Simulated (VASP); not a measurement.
# Nb2CN (R-3m) in VASP: a series of runs

Runs on Nb2CN. Level: PBEsol. Tasks: single point.

Program: VASP 6.6.1. These are calculated values, not measurements. Logs are shortened: lines on timing, memory, paths and dates and some standing lists are left out, and cuts for length are marked.

### Step 1. The structure

The structure is trigonal, space group R-3m (No. 166). Conventional cell: a = 3.067 Å, b = 3.067 Å, c = 15.033 Å, α = 90.00°, β = 90.00°, γ = 120.00°. Nb (site symmetry 3m) has 3 C at 2.11 Å and 3 N at 2.23 Å as nearest neighbours. Around C (site symmetry -3m) lie 6 Nb at 2.11 Å. N (site symmetry -3m) has 6 Nb at 2.23 Å as nearest neighbours.

The cell comes from a database or a generator and needn't be the stable form of this composition.

### Step 2. Single point, PBEsol

File INCAR:

```
SYSTEM = Nb2CN
ALGO     = Normal         ! electronic algorithm
EDIFF    = 1E-6           ! SCF threshold, eV
ENCUT    = 520            ! plane-wave cutoff, eV
GGA      = PS             ! functional
ISIF     = 2              ! what is computed and relaxed
ISMEAR   = 1              ! smearing method
LASPH    = .TRUE.         ! aspherical terms in the spheres
LCHARG   = .FALSE.        ! write CHGCAR
LREAL    = .FALSE.        ! projectors in reciprocal space
LWAVE    = .FALSE.        ! write WAVECAR
NBANDS   = 26             ! bands
NELM     = 80             ! most SCF steps
PREC     = Accurate       ! precision mode
SIGMA    = 0.1            ! smearing width, eV
```

File KPOINTS:

```
k-points
0
G
  8 8 8
  0 0 0
```

File POSCAR:

```
Nb2CN
1.0
    1.5335978208      0.8854232809      5.0108561140
   -1.5335978208      0.8854232809      5.0108561140
    0.0000000000     -1.7708465618      5.0108561140
Nb C N
2 1 1
Direct
    0.7434040000      0.7434040000      0.7434040000
    0.2565960000      0.2565960000      0.2565960000
    0.0000000000      0.0000000000      0.0000000000
    0.5000000000      0.5000000000      0.5000000000
```

Potentials or basis: VASP PAW PBE potentials, release 64 (Nb_sv, C, N).

Launch:

```bash
> cat potpaw_PBE.64/Nb_sv/POTCAR potpaw_PBE.64/C/POTCAR potpaw_PBE.64/N/POTCAR > POTCAR
> mpirun -np 1 vasp_std > vasp.out
```

OUTCAR:

```text
SYSTEM = Nb2CN
   EDIFF = 1E-6
   ENCUT = 520
   GGA = PS
   ISIF = 2
   ISMEAR = 1
   LASPH = .TRUE.
   LREAL = .FALSE.
   NELM = 80
   PREC = Accurate

 ion  position               nearest neighbor table
   1  0.743  0.743  0.743-   3 2.11   3 2.11   3 2.11   4 2.23   4 2.23   4 2.23   2 2.91   2 2.91
                             2 2.91
   2  0.257  0.257  0.257-   3 2.11   3 2.11   3 2.11   4 2.23   4 2.23   4 2.23   1 2.91   1 2.91
                             1 2.91
   3  0.000  0.000  0.000-   1 2.11   1 2.11   2 2.11   2 2.11   1 2.11   2 2.11
   4  0.500  0.500  0.500-   2 2.23   2 2.23   1 2.23   1 2.23   2 2.23   1 2.23

  LATTYP: Found a trigonal (rhomboedric) cell.
 ALAT       =     5.3145626027
 COS(alpha) =     0.8334602063

  Lattice vectors:

 A1 = (   1.5335978208,   0.8854232809,   5.0108561140)
 A2 = (  -1.5335978208,   0.8854232809,   5.0108561140)
 A3 = (   0.0000000000,  -1.7708465618,   5.0108561140)

Analysis of symmetry for initial positions (statically):
=====================================================================
 Subroutine PRICEL returns:
 Original cell was already a primitive cell.

 Routine SETGRP: Setting up the symmetry group for a
 trigonal (rhombohedral) supercell.

 Subroutine GETGRP returns: Found 12 space group operations
 (whereof 12 operations were pure point group operations)
 out of a pool of 12 trial point group operations.

The static configuration has the point symmetry D_3d.

Analysis of symmetry for dynamics (positions and initial velocities):
=====================================================================
 Subroutine PRICEL returns:
 Original cell was already a primitive cell.

 Routine SETGRP: Setting up the symmetry group for a
 trigonal (rhombohedral) supercell.

 Subroutine GETGRP returns: Found 12 space group operations
 (whereof 12 operations were pure point group operations)
 out of a pool of 12 trial point group operations.

The dynamic configuration has the point symmetry D_3d.

 Subroutine INISYM returns: Found 12 space group operations
 (whereof 12 operations are pure point group operations),
 and found     1 'primitive' translations

----------------------------------------------------------------------------------------

                                     Primitive cell

  volume of cell :      40.8249

  direct lattice vectors                    reciprocal lattice vectors
     1.533597821  0.885423281  5.010856114     0.326030719  0.188233888  0.066522232
    -1.533597821  0.885423281  5.010856114    -0.326030719  0.188233888  0.066522232
     0.000000000 -1.770846562  5.010856114     0.000000000 -0.376467776  0.066522232

  length of vectors
     5.314562603  5.314562603  5.314562686     0.382299926  0.382299926  0.382299874

  position of ions in fractional coordinates (direct lattice)
     0.743404000  0.743404000  0.743404000
     0.256596000  0.256596000  0.256596000
     0.000000000  0.000000000  0.000000000
     0.500000000  0.500000000  0.500000000

  ion indices of the primitive-cell ions
   primitive index   ion index
                 1           1
                 2           2
                 3           3
                 4           4

----------------------------------------------------------------------------------------

 KPOINTS: k-points

Automatic generation of k-mesh.
 Grid dimensions read from file:
 generate k-points for:    8    8    8

 Generating k-lattice:

  Cartesian coordinates                     Fractional coordinates (reciprocal lattice)
     0.040753840  0.023529236  0.008315279     0.125000000  0.000000000 -0.000000000
    -0.040753840  0.023529236  0.008315279     0.000000000  0.125000000 -0.000000000
     0.000000000 -0.047058472  0.008315279    -0.000000000 -0.000000000  0.125000000

  Length of vectors
     0.047787491  0.047787491  0.047787484

  Shift w.r.t. Gamma in fractional coordinates (k-lattice)
     0.000000000  0.000000000  0.000000000

 Subroutine IBZKPT returns following result:
 ===========================================

 Found     65 irreducible k-points:

 Following reciprocal coordinates:
            Coordinates               Weight
  0.000000  0.000000  0.000000      1.000000
  0.125000  0.000000  0.000000      6.000000
  0.250000  0.000000  0.000000      6.000000
  0.375000  0.000000  0.000000      6.000000
  0.500000  0.000000  0.000000      3.000000
  0.125000  0.125000  0.000000      6.000000
[... 16 lines left out ...]
  0.250000  0.125000  0.125000      6.000000
  0.375000  0.125000  0.125000      6.000000
 [... further k-points ...]
   k-points           NKPTS =     65   k-points in BZ     NKDIM =     65   number of bands    NBANDS=     26
   number of dos      NEDOS =    301   number of ions     NIONS =      4
   total plane-waves  NPLWV =  64000
   dimension x,y,z NGX =    40 NGY =   40 NGZ =   40
   dimension x,y,z NGXF=    80 NGYF=   80 NGZF=   80
   ions per type =               2   1   1
   NGX,Y,Z   is equivalent  to a cutoff of  12.51, 12.51, 12.51 a.u.
   NGXF,Y,Z  is equivalent  to a cutoff of  25.02, 25.02, 25.02 a.u.
 SYSTEM =  Nb2CN
   PREC   = accura    normal or accurate (medium, high low for compatibility)
   ISTART =      0    job   : 0-new  1-cont  2-samecut
   ICHARG =      2    charge: 1-file 2-atom 10-const
   ISPIN  =      1    spin polarized calculation?
   LNONCOLLINEAR =      F non collinear calculations
   LSORBIT =      F    spin-orbit coupling
   LASPH  =      T    aspherical Exc in radial PAW
   ENCUT  =  520.0 eV  38.22 Ry    6.18 a.u.   9.88  9.88  9.88*2*pi/ulx,y,z
   NELM   =     80;   NELMIN=  2; NELMDL= -5     # of ELM steps
   EDIFF  = 0.1E-05   stopping-criterion for ELM
   LREAL  =      F    real-space projection
   EDIFFG = 0.1E-04   stopping-criterion for IOM
   NSW    =      0    number of steps for IOM
   IBRION =     -1    ionic relax: 0-MD 1-quasi-New 2-CG
   NFREE  =      0    steps in history (QN), initial steepest desc. (CG)
   ISIF   =      2    stress and relaxation
   ISYM   =      2    0-nonsym 1-usesym 2-fastsym
   POTIM  = 0.5000    time-step for ionic-motion
   TEBEG  =    0.0;   TEEND  =   0.0 temperature during run
   PSTRESS=    0.0 pullay stress
   NELECT =      35.0000    total number of electrons
   NUPDOWN=      -1.0000    fix difference up-down
   EMIN   =  10.00;   EMAX   =-10.00  energy-range for DOS
   EFERMI =   0.00;   METHOD = LEGACY
   ISMEAR =     1;   SIGMA  =   0.10  broadening in eV -4-tet -1-fermi 0-gaus
   EFERMI_NEDOS =   21; number of points for ismear=-14 and -15
   IALGO  =     38    algorithm
   IMIX   =      4    mixing-type and parameters
     AMIX     =   0.40;   BMIX     =  1.00
     AMIX_MAG =   1.60;   BMIX_MAG =  1.00
  volume/ion in A,a.u.               =      10.21        68.88
  Fermi-wavevector in a.u.,A,eV,Ry     =   1.555210  2.938920 32.908105  2.418677
  Thomas-Fermi vector in A             =   2.659184
   LORBIT       =      0    0 simple, 1 ext, 2 COOP (PROOUT), +10 PAW based schemes
   GGA     = PS    functional components
   LHFCALC =     F    Hartree Fock is set to
   AEXX    =    0.0000 exact exchange contribution
   IVDW    =     0    specifies the selected vdW correction
   LEPSILON=     F    determine dielectric tensor
   LRPA    =     F    only Hartree local field effects (RPA)
 non-spin polarized calculation
 Methfessel and Paxton  Order N= 1 SIGMA  =   0.10
  energy-cutoff  :      520.00
  volume of cell :       40.82
 maximum number of plane-waves:      1124
   NGX = 19   NGY = 19   NGZ = 19

 number of electron      35.0000001 magnetization

 Free energy of the ion-electron system (eV)
  ---------------------------------------------------
  ext. energy  EPLUGINS =         0.00000000
  ---------------------------------------------------
  free energy    TOTEN  =       -43.72779309 eV

  energy without entropy =      -43.72609309  energy(sigma->0) =      -43.72722642

 E-fermi :  14.0528     XC(G=0): -13.7042

 val. band max:       14.0439808707   @ k =   0.5000   0.2500   0.1250
 cond. band min:      14.0589216141   @ k =  -0.1250   0.3750   0.1250
 fundamental gap:      0.0149407434
 Fermi energy:        14.0527957601

 k-point     1 :       0.0000    0.0000    0.0000
  band No.  band energies     occupation
      1     -41.7627      2.00000
      2     -41.5698      2.00000
      3     -18.6407      2.00000
      4     -17.5090      2.00000
      5     -17.5089      2.00000
      6     -17.3809      2.00000
[... 18 lines left out ...]
     25      18.9284      0.00000
     26      20.5965      0.00000

 k-point     2 :       0.1250    0.0000    0.0000
  band No.  band energies     occupation
      1     -41.7401      2.00000
      2     -41.5611      2.00000
      3     -18.5738      2.00000
      4     -17.6547      2.00000
      5     -17.5431      2.00000
      6     -17.5205      2.00000
[... 18 lines left out ...]
     25      20.2333      0.00000
     26      21.4402      0.00000

 k-point     3 :       0.2500    0.0000    0.0000
  band No.  band energies     occupation
      1     -41.6821      2.00000
      2     -41.5428      2.00000
      3     -18.4041      2.00000
      4     -17.9743      2.00000
      5     -17.8405      2.00000
      6     -17.6233      2.00000
[... 18 lines left out ...]
     25      20.7498      0.00000
     26      22.2238      0.00000

 k-point     4 :       0.3750    0.0000    0.0000
  band No.  band energies     occupation
      1     -41.6147      2.00000
      2     -41.5333      2.00000
      3     -18.3460      2.00000
      4     -18.2327      2.00000
      5     -18.0130      2.00000
      6     -17.7009      2.00000
[... 18 lines left out ...]
     25      21.1425      0.00000
     26      21.2791      0.00000

 k-point     5 :       0.5000    0.0000    0.0000
  band No.  band energies     occupation
      1     -41.5758      2.00000
      2     -41.5401      2.00000
      3     -18.4457      2.00000
      4     -18.3294      2.00000
      5     -17.8817      2.00000
      6     -17.7323      2.00000
[... 18 lines left out ...]
     25      20.2250      0.00000
     26      21.7432      0.00000

 k-point     6 :       0.1250    0.1250    0.0000
  band No.  band energies     occupation
      1     -41.7386      2.00000
      2     -41.5626      2.00000
      3     -18.5642      2.00000
      4     -17.6537      2.00000
      5     -17.5559      2.00000
      6     -17.5341      2.00000
[... 427 lines left out ...]
 k-point    21 :       0.5000    0.5000    0.0000
  band No.  band energies     occupation
      1     -41.5895      2.00000
      2     -41.5261      2.00000
      3     -18.6212      2.00000
      4     -18.4473      2.00000
      5     -17.8090      2.00000
      6     -17.7730      2.00000
[... 18 lines left out ...]
     25      21.4778      0.00000
     26      21.9298      0.00000

 k-point    22 :       0.1250    0.1250    0.1250
  band No.  band energies     occupation
      1     -41.7577      2.00000
      2     -41.5750      2.00000
      3     -18.6020      2.00000
      4     -17.5058      2.00000
      5     -17.5058      2.00000
      6     -17.4273      2.00000
[... 18 lines left out ...]
     25      19.6420      0.00000
     26      20.8583      0.00000

 k-point    23 :       0.2500    0.1250    0.1250
  band No.  band energies     occupation
      1     -41.7323      2.00000
      2     -41.5691      2.00000
      3     -18.5172      2.00000
      4     -17.6669      2.00000
      5     -17.5411      2.00000
      6     -17.5288      2.00000
[... 18 lines left out ...]
     25      20.7974      0.00000
     26      21.2831      0.00000

 k-point    24 :       0.3750    0.1250    0.1250
  band No.  band energies     occupation
      1     -41.6731      2.00000
      2     -41.5521      2.00000
      3     -18.3641      2.00000
      4     -17.9784      2.00000
      5     -17.8312      2.00000
      6     -17.6136      2.00000
[... 18 lines left out ...]
     25      20.2911      0.00000
     26      22.8961      0.00000

 [... further k-points ...]

------------------------ aborting loop because EDIFF is reached ----------------------------------------

  FORCE on cell =-STRESS in cart. coord.  units (eV):
  Direction    XX          YY          ZZ          XY          YZ          ZX
  --------------------------------------------------------------------------------------
  -------------------------------------------------------------------------------------
  Total        5.6670536      5.6670557      5.7361696      0.0000000     -0.0000000     -0.0000000
  in kB      222.4038503    222.4039338    225.1163102      0.0000000     -0.0000000     -0.0000000
  external PRESSURE =     223.3080314 kB  Pullay stress =       0.0000000 kB

 VOLUME and BASIS-vectors are now :
 -----------------------------------------------------------------------------
  energy-cutoff  :      520.00
  volume of cell :       40.82
      direct lattice vectors                 reciprocal lattice vectors
     1.533597821  0.885423281  5.010856114     0.326030719  0.188233888  0.066522232
    -1.533597821  0.885423281  5.010856114    -0.326030719  0.188233888  0.066522232
     0.000000000 -1.770846562  5.010856114     0.000000000 -0.376467776  0.066522232

 POSITION                                       TOTAL-FORCE (eV/Angst)
 -----------------------------------------------------------------------------------
      0.00000      0.00000     11.17527        -0.000000      0.000000      0.747332
      0.00000      0.00000      3.85730        -0.000000     -0.000000     -0.747332
      0.00000      0.00000      0.00000        -0.000000      0.000000     -0.000000
      0.00000      0.00000      7.51628         0.000000     -0.000000      0.000000
 -----------------------------------------------------------------------------------
    total drift:                               -0.000000      0.000000     -0.000000

  FREE ENERGIE OF THE ION-ELECTRON SYSTEM (eV)
  ---------------------------------------------------
  free  energy   TOTEN  =       -43.7277930910 eV

  energy  without entropy=      -43.7260930919  energy(sigma->0) =      -43.72722642
```

Run time: 97 s. Hardware: 1 thread of AMD EPYC 9R45 (Zen 5), shared host; peak memory 0.24 GiB.

What came out:

```
Free energy            : -43.7278 eV
Pressure               : 22.3 GPa
Largest force          : 0.747 eV/Å
Band gap on the k mesh : none (metal or under the smearing width)
```

Forces in eV/Å, atoms in the order of the input:
```
Nb   0.000  0.000  0.747
Nb   0.000  0.000 -0.747
C    0.000  0.000  0.000
N    0.000  0.000  0.000
```

Stress tensor (GPa, compression positive):
```
22.24  0.00  0.00
 0.00 22.24  0.00
 0.00  0.00 22.51
```

Caveat: so large a pressure means that the cell lies far from this level's equilibrium, or that cutoff or potentials fall short; the potentials were made for another functional, which shifts forces and pressure.

(Continued in part 2 of 2.)
